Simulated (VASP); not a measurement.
The cell holds one Cu (fcc) (100) slab, with vacuum along c, ions free to move until forces fall under 0.03 eV/Å, no reconstruction beyond this cell, dipole correction on.

Data:

```
Cu
1.0
    2.52276     0.00000     0.00000
    0.00000     2.52276     0.00000
    0.00000     0.00000    25.52746
Cu
6
Direct
  0.50000   0.00000   0.32631
  0.00000   0.50000   0.39436
  0.50000   0.00000   0.46478
  0.00000   0.50000   0.53522
  0.50000   0.00000   0.60564
  0.00000   0.50000   0.67369
```

These are PBEsol GGA, VASP's PBE PAW potentials (set 64) (plane waves; VASP) values and carry that method's errors. Numerical set-up: 400 eV cut-off, 11×11×1 Γ-centred mesh, first-order Methfessel-Paxton smearing of 0.10 eV, potentials Cu.

Slab and bulk use different k-meshes, so the surface energy is good to a few per cent at best.

### Question
Predict its surface energy, work function, band gap (on the k-mesh).

### Answer

```
Quantity                                                     Value
------------------------  ----------------------------------------
surface energy                                           1.76 J/m²
work function                                              4.71 eV
band gap (on the k-mesh)  none (metal, semimetal or under 0.01 eV)
```

Measured: work function 4.73 eV (computed value off by -0.02 eV), as given by Abhirup Patra et al., Proceedings of the National Academy of Sciences (2017), arXiv:1702.08515.

The cell is a thin slab with vacuum, built from Cu (fcc): (100) face.
